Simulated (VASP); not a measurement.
# NbRh (P4/mmm) in VASP: further runs

The runs below take NbRh through single point, with r2SCAN.

Everything below comes from runs of VASP 6.6.1. Logs are shortened: lines on timing, memory, paths and dates and some standing lists are left out, and cuts for length are marked.

### 1 The cell of the first run

It takes space group P4/mmm (No. 123, tetragonal). The conventional cell has a = 3.069 Å, b = 3.069 Å, c = 4.114 Å, α = 90.00°, β = 90.00°, γ = 90.00°. Nb (site symmetry 4/mmm) has 8 Rh at 2.99 Å and 4 Nb at 3.07 Å within 3.9 Å. Within 3.9 Å of Rh (site symmetry 4/mmm) lie 8 Nb at 2.99 Å and 4 Rh at 3.07 Å.

### 2 Single point, r2SCAN (strain +0.080 along x and y, +0.080 along z)

POSCAR reads:

```
NbRh
1.0
    3.0693600000      0.0000000000      0.0000000000
    0.0000000000      3.0693600000      0.0000000000
    0.0000000000      0.0000000000      4.1137200000
Nb Rh
1 1
Direct
    0.0000000000      0.0000000000      0.0000000000
    0.5000000000      0.5000000000      0.5000000000
```

INCAR.step1 reads:

```
SYSTEM = NbRh
PREC = Accurate
ENCUT = 520
ISMEAR = 0
SIGMA = 0.15
LREAL = .False.
LASPH = .True.
NELM = 100
NBANDS = 21
GGA = PE
ALGO = Normal
EDIFF = 1E-4
LWAVE = .True.
LCHARG = .False.
```

INCAR.step2 reads:

```
SYSTEM = NbRh
PREC = Accurate
ENCUT = 520
EDIFF = 1E-6
ISMEAR = 0
SIGMA = 0.15
LREAL = .False.
LASPH = .True.
NELM = 100
ALGO = Normal
ISIF = 2
LWAVE = .False.
LCHARG = .True.
METAGGA = R2SCAN
LMIXTAU = .True.
LELF = .True.
LVHAR = .True.
NBANDS = 21
ISTART = 1
```

KPOINTS reads:

```
Automatic mesh
0
Gamma
  16 16 12
  0 0 0
```

Potentials or basis: VASP PAW PBE potentials, release 64 (Nb_sv, Rh_pv).

Run with:

```console
> cat potpaw_PBE.64/Nb_sv/POTCAR potpaw_PBE.64/Rh_pv/POTCAR > POTCAR
> cp INCAR.step1 INCAR
> mpirun -np 1 vasp_std > vasp.out
> cp INCAR.step2 INCAR
> mpirun -np 1 vasp_std > vasp.out
```

OUTCAR:

```text
SYSTEM = NbRh
   PREC = Accurate
   ENCUT = 520
   EDIFF = 1E-6
   ISMEAR = 0
   LREAL = .False.
   LASPH = .True.
   NELM = 100
   ISIF = 2
   METAGGA = R2SCAN
   ISTART = 1

 ion  position               nearest neighbor table
   1  0.000  0.000  0.000-   2 2.99   2 2.99   2 2.99   2 2.99   2 2.99   2 2.99   2 2.99   2 2.99

   2  0.500  0.500  0.500-   1 2.99   1 2.99   1 2.99   1 2.99   1 2.99   1 2.99   1 2.99   1 2.99

  LATTYP: Found a simple tetragonal cell.
 ALAT       =     3.0693600000
 C/A-ratio  =     1.3402533427

  Lattice vectors:

 A1 = (   3.0693600000,   0.0000000000,   0.0000000000)
 A2 = (   0.0000000000,   3.0693600000,   0.0000000000)
 A3 = (   0.0000000000,   0.0000000000,   4.1137200000)

Analysis of symmetry for initial positions (statically):
=====================================================================
 Subroutine PRICEL returns:
 Original cell was already a primitive cell.

 Routine SETGRP: Setting up the symmetry group for a
 simple tetragonal supercell.

 Subroutine GETGRP returns: Found 16 space group operations
 (whereof 16 operations were pure point group operations)
 out of a pool of 16 trial point group operations.

The static configuration has the point symmetry D_4h.

Analysis of symmetry for dynamics (positions and initial velocities):
=====================================================================
 Subroutine PRICEL returns:
 Original cell was already a primitive cell.

 Routine SETGRP: Setting up the symmetry group for a
 simple tetragonal supercell.

 Subroutine GETGRP returns: Found 16 space group operations
 (whereof 16 operations were pure point group operations)
 out of a pool of 16 trial point group operations.

The dynamic configuration has the point symmetry D_4h.

 Subroutine INISYM returns: Found 16 space group operations
 (whereof 16 operations are pure point group operations),
 and found     1 'primitive' translations

----------------------------------------------------------------------------------------

                                     Primitive cell

  volume of cell :      38.7552

  direct lattice vectors                    reciprocal lattice vectors
     3.069360000  0.000000000  0.000000000     0.325800818  0.000000000  0.000000000
     0.000000000  3.069360000  0.000000000     0.000000000  0.325800818  0.000000000
     0.000000000  0.000000000  4.113720000     0.000000000  0.000000000  0.243088980

  length of vectors
     3.069360000  3.069360000  4.113720000     0.325800818  0.325800818  0.243088980

  position of ions in fractional coordinates (direct lattice)
     0.000000000  0.000000000  0.000000000
     0.500000000  0.500000000  0.500000000

  ion indices of the primitive-cell ions
   primitive index   ion index
                 1           1
                 2           2

----------------------------------------------------------------------------------------

 KPOINTS: Automatic mesh

Automatic generation of k-mesh.
 Grid dimensions read from file:
 generate k-points for:   16   16   12

 Generating k-lattice:

  Cartesian coordinates                     Fractional coordinates (reciprocal lattice)
     0.020362551  0.000000000  0.000000000     0.062500000  0.000000000  0.000000000
     0.000000000  0.020362551  0.000000000     0.000000000  0.062500000  0.000000000
     0.000000000  0.000000000  0.020257415     0.000000000  0.000000000  0.083333333

  Length of vectors
     0.020362551  0.020362551  0.020257415

  Shift w.r.t. Gamma in fractional coordinates (k-lattice)
     0.000000000  0.000000000  0.000000000

 Subroutine IBZKPT returns following result:
 ===========================================

 Found    315 irreducible k-points:

 Following reciprocal coordinates:
            Coordinates               Weight
  0.000000  0.000000  0.000000      1.000000
  0.062500  0.000000  0.000000      4.000000
  0.125000  0.000000  0.000000      4.000000
  0.187500  0.000000  0.000000      4.000000
  0.250000  0.000000  0.000000      4.000000
  0.312500  0.000000  0.000000      4.000000
[... 16 lines left out ...]
  0.437500  0.125000  0.000000      8.000000
  0.500000  0.125000  0.000000      4.000000
 [... further k-points ...]
   k-points           NKPTS =    315   k-points in BZ     NKDIM =    315   number of bands    NBANDS=     21
   number of dos      NEDOS =    301   number of ions     NIONS =      2
   total plane-waves  NPLWV =  18432
   dimension x,y,z NGX =    24 NGY =   24 NGZ =   32
   dimension x,y,z NGXF=    48 NGYF=   48 NGZF=   64
   ions per type =               1   1
   NGX,Y,Z   is equivalent  to a cutoff of  13.00, 13.00, 12.93 a.u.
   NGXF,Y,Z  is equivalent  to a cutoff of  26.00, 26.00, 25.86 a.u.
 SYSTEM =  NbRh
   PREC   = accura    normal or accurate (medium, high low for compatibility)
   ISTART =      1    job   : 0-new  1-cont  2-samecut
   ICHARG =      0    charge: 1-file 2-atom 10-const
   ISPIN  =      1    spin polarized calculation?
   LNONCOLLINEAR =      F non collinear calculations
   LSORBIT =      F    spin-orbit coupling
   LASPH  =      T    aspherical Exc in radial PAW
   ENCUT  =  520.0 eV  38.22 Ry    6.18 a.u.   5.71  5.71  7.65*2*pi/ulx,y,z
   NELM   =    100;   NELMIN=  2; NELMDL=  0     # of ELM steps
   EDIFF  = 0.1E-05   stopping-criterion for ELM
   LREAL  =      F    real-space projection
   EDIFFG = 0.1E-04   stopping-criterion for IOM
   NSW    =      0    number of steps for IOM
   IBRION =     -1    ionic relax: 0-MD 1-quasi-New 2-CG
   NFREE  =      0    steps in history (QN), initial steepest desc. (CG)
   ISIF   =      2    stress and relaxation
   ISYM   =      2    0-nonsym 1-usesym 2-fastsym
   POTIM  = 0.5000    time-step for ionic-motion
   TEBEG  =    0.0;   TEEND  =   0.0 temperature during run
   PSTRESS=    0.0 pullay stress
   NELECT =      28.0000    total number of electrons
   NUPDOWN=      -1.0000    fix difference up-down
   EMIN   =  10.00;   EMAX   =-10.00  energy-range for DOS
   EFERMI =   0.00;   METHOD = LEGACY
   ISMEAR =     0;   SIGMA  =   0.15  broadening in eV -4-tet -1-fermi 0-gaus
   EFERMI_NEDOS =   21; number of points for ismear=-14 and -15
   IALGO  =     38    algorithm
   IMIX   =      4    mixing-type and parameters
     AMIX     =   0.40;   BMIX     =  1.00
     AMIX_MAG =   1.60;   BMIX_MAG =  1.00
  volume/ion in A,a.u.               =      19.38       130.77
  Fermi-wavevector in a.u.,A,eV,Ry     =   1.468985  2.775979 29.360245  2.157917
  Thomas-Fermi vector in A             =   2.584417
   LORBIT       =      0    0 simple, 1 ext, 2 COOP (PROOUT), +10 PAW based schemes
   METAGGA = R2SCAN    functional components
   LHFCALC =     F    Hartree Fock is set to
   AEXX    =    0.0000 exact exchange contribution
   IVDW    =     0    specifies the selected vdW correction
   LEPSILON=     F    determine dielectric tensor
   LRPA    =     F    only Hartree local field effects (RPA)
 non-spin polarized calculation
 Gauss-broadening in eV      SIGMA  =   0.15
  energy-cutoff  :      520.00
  volume of cell :       38.76
 maximum number of plane-waves:      1061
 NGX is ok and might be reduce to    24
   NGX = 11   NGY = 11   NGZ = 15

 number of electron      28.0000006 magnetization

 Free energy of the ion-electron system (eV)
  ---------------------------------------------------
  ext. energy  EPLUGINS =         0.00000000
  ---------------------------------------------------
  free energy    TOTEN  =       -49.01532403 eV

  energy without entropy =      -48.98993539  energy(sigma->0) =      -49.00262971

 E-fermi :   8.7266     XC(G=0): -13.0880

 val. band max:        8.7265557821   @ k =   0.1875   0.1875   0.3333
 cond. band min:       8.7296527626   @ k =   0.5000   0.1250   0.2500
 fundamental gap:      0.0030969805
 Fermi energy:         8.7266152923

 k-point     1 :       0.0000    0.0000    0.0000
  band No.  band energies     occupation
      1     -48.4889      2.00000
      2     -38.7546      2.00000
      3     -38.6441      2.00000
      4     -38.6441      2.00000
      5     -23.7943      2.00000
      6     -23.4528      2.00000
[... 13 lines left out ...]
     20      19.6750      0.00000
     21      19.6750      0.00000

 k-point     2 :       0.0625    0.0000    0.0000
  band No.  band energies     occupation
      1     -48.4871      2.00000
      2     -38.7542      2.00000
      3     -38.6480      2.00000
      4     -38.6438      2.00000
      5     -23.7926      2.00000
      6     -23.4727      2.00000
[... 13 lines left out ...]
     20      19.2145      0.00000
     21      19.8854      0.00000

 k-point     3 :       0.1250    0.0000    0.0000
  band No.  band energies     occupation
      1     -48.4819      2.00000
      2     -38.7530      2.00000
      3     -38.6591      2.00000
      4     -38.6428      2.00000
      5     -23.7878      2.00000
      6     -23.5290      2.00000
[... 13 lines left out ...]
     20      18.2236      0.00000
     21      20.4740      0.00000

 k-point     4 :       0.1875    0.0000    0.0000
  band No.  band energies     occupation
      1     -48.4742      2.00000
      2     -38.7511      2.00000
      3     -38.6756      2.00000
      4     -38.6414      2.00000
      5     -23.7806      2.00000
      6     -23.6125      2.00000
[... 13 lines left out ...]
     20      17.0726      0.00000
     21      20.4941      0.00000

 k-point     5 :       0.2500    0.0000    0.0000
  band No.  band energies     occupation
      1     -48.4651      2.00000
      2     -38.7489      2.00000
      3     -38.6951      2.00000
      4     -38.6397      2.00000
      5     -23.7722      2.00000
      6     -23.7098      2.00000
[... 13 lines left out ...]
     20      16.5550      0.00000
     21      20.2687      0.00000

 k-point     6 :       0.3125    0.0000    0.0000
  band No.  band energies     occupation
      1     -48.4559      2.00000
      2     -38.7467      2.00000
      3     -38.7144      2.00000
      4     -38.6381      2.00000
      5     -23.8058      2.00000
      6     -23.7637      2.00000
[... 13 lines left out ...]
     20      17.7847      0.00000
     21      20.0172      0.00000

 k-point     7 :       0.3750    0.0000    0.0000
  band No.  band energies     occupation
      1     -48.4481      2.00000
      2     -38.7448      2.00000
      3     -38.7309      2.00000
      4     -38.6366      2.00000
      5     -23.8862      2.00000
      6     -23.7565      2.00000
[... 13 lines left out ...]
     20      19.0337      0.00000
     21      19.7931      0.00000
[... 291 lines left out ...]
      1     -48.4581      2.00000
      2     -38.7473      2.00000
      3     -38.6938      2.00000
      4     -38.6547      2.00000
      5     -23.7649      2.00000
      6     -23.7018      2.00000
[... 13 lines left out ...]
     20      16.9467      0.00000
     21      19.8471      0.00000

 k-point    21 :       0.3125    0.1250    0.0000
  band No.  band energies     occupation
      1     -48.4490      2.00000
      2     -38.7452      2.00000
      3     -38.7132      2.00000
      4     -38.6531      2.00000
      5     -23.7970      2.00000
      6     -23.7561      2.00000
[... 13 lines left out ...]
     20      18.0424      0.00000
     21      19.8733      0.00000

 k-point    22 :       0.3750    0.1250    0.0000
  band No.  band energies     occupation
      1     -48.4412      2.00000
      2     -38.7434      2.00000
      3     -38.7296      2.00000
      4     -38.6516      2.00000
      5     -23.8767      2.00000
      6     -23.7487      2.00000
[... 13 lines left out ...]
     20      19.1964      0.00000
     21      19.7891      0.00000

 k-point    23 :       0.4375    0.1250    0.0000
  band No.  band energies     occupation
      1     -48.4360      2.00000
      2     -38.7421      2.00000
      3     -38.7406      2.00000
      4     -38.6507      2.00000
      5     -23.9295      2.00000
      6     -23.7437      2.00000
[... 13 lines left out ...]
     20      19.7325      0.00000
     21      20.3795      0.00000

 k-point    24 :       0.5000    0.1250    0.0000
  band No.  band energies     occupation
      1     -48.4342      2.00000
      2     -38.7444      2.00000
      3     -38.7417      2.00000
      4     -38.6504      2.00000
      5     -23.9479      2.00000
      6     -23.7419      2.00000
[... 13 lines left out ...]
     20      19.7207      0.00000
     21      21.3593      0.00000

 [... further k-points ...]
[... 5 lines left out ...]
  --------------------------------------------------------------------------------------
  -------------------------------------------------------------------------------------
  Total       -7.5009770     -7.5009770     -7.6958452      0.0000000      0.0000000      0.0000000
  in kB     -310.0973337   -310.0973337   -318.1533637      0.0000000      0.0000000      0.0000000
  external PRESSURE =    -312.7826770 kB  Pullay stress =       0.0000000 kB

 VOLUME and BASIS-vectors are now :
 -----------------------------------------------------------------------------
  energy-cutoff  :      520.00
  volume of cell :       38.76
      direct lattice vectors                 reciprocal lattice vectors
     3.069360000  0.000000000  0.000000000     0.325800818  0.000000000  0.000000000
     0.000000000  3.069360000  0.000000000     0.000000000  0.325800818  0.000000000
     0.000000000  0.000000000  4.113720000     0.000000000  0.000000000  0.243088980

 POSITION                                       TOTAL-FORCE (eV/Angst)
 -----------------------------------------------------------------------------------
      0.00000      0.00000      0.00000         0.000000      0.000000      0.000000
      1.53468      1.53468      2.05686         0.000000      0.000000      0.000000
 -----------------------------------------------------------------------------------
    total drift:                                0.000000      0.000000     -0.000000

  FREE ENERGIE OF THE ION-ELECTRON SYSTEM (eV)
  ---------------------------------------------------
  free  energy   TOTEN  =       -49.0153240277 eV

  energy  without entropy=      -48.9899353897  energy(sigma->0) =      -49.00262971
```

It took 4.4 min on 1 thread of Intel Xeon 6975P-C (Granite Rapids), shared host; peak memory 0.36 GiB.

Results:

```yaml
Free_energy: -49.0153 eV
Pressure: -31.3 GPa
Band_gap_on_the_k_mesh: zero (band 14 reaches 11.40 eV, above the bottom of band 15 at 7.82 eV)
```

Levels at points of the mesh, in eV from the Fermi level:
| k point | band 11 | band 12 | band 13 | band 14 | band 15 | band 16 | band 17 | band 18 |
| --- | --- | --- | --- | --- | --- | --- | --- | --- |
| (0.00, 0.00, 0.00) | -1.78 | -1.78 | -0.72 | -0.67 | 0.91 | 3.10 | 3.10 | 3.46 |
| (0.50, 0.00, 0.00) | -2.52 | -1.47 | -1.18 | -1.08 | -0.90 | 1.23 | 1.78 | 2.25 |
| (0.50, 0.50, 0.00) | -3.79 | 0.33 | 1.01 | 2.67 | 2.67 | 2.70 | 2.70 | 2.92 |
| (0.00, 0.00, 0.50) | -1.90 | -1.34 | -1.29 | -1.29 | -0.56 | 1.18 | 1.60 | 1.60 |
| (0.50, 0.00, 0.50) | -1.83 | -1.82 | -0.27 | 0.70 | 0.86 | 0.94 | 2.52 | 3.09 |
| (0.50, 0.50, 0.50) | -2.58 | -1.46 | -1.46 | -1.02 | 0.33 | 2.28 | 4.46 | 7.35 |

Caveat: the cell differs from its parent crystal (strain +0.080 along x and y, +0.080 along z); the PAW data sets were made with another functional, which shifts forces and pressure a little.

(Part 1 of 2 ends here.)
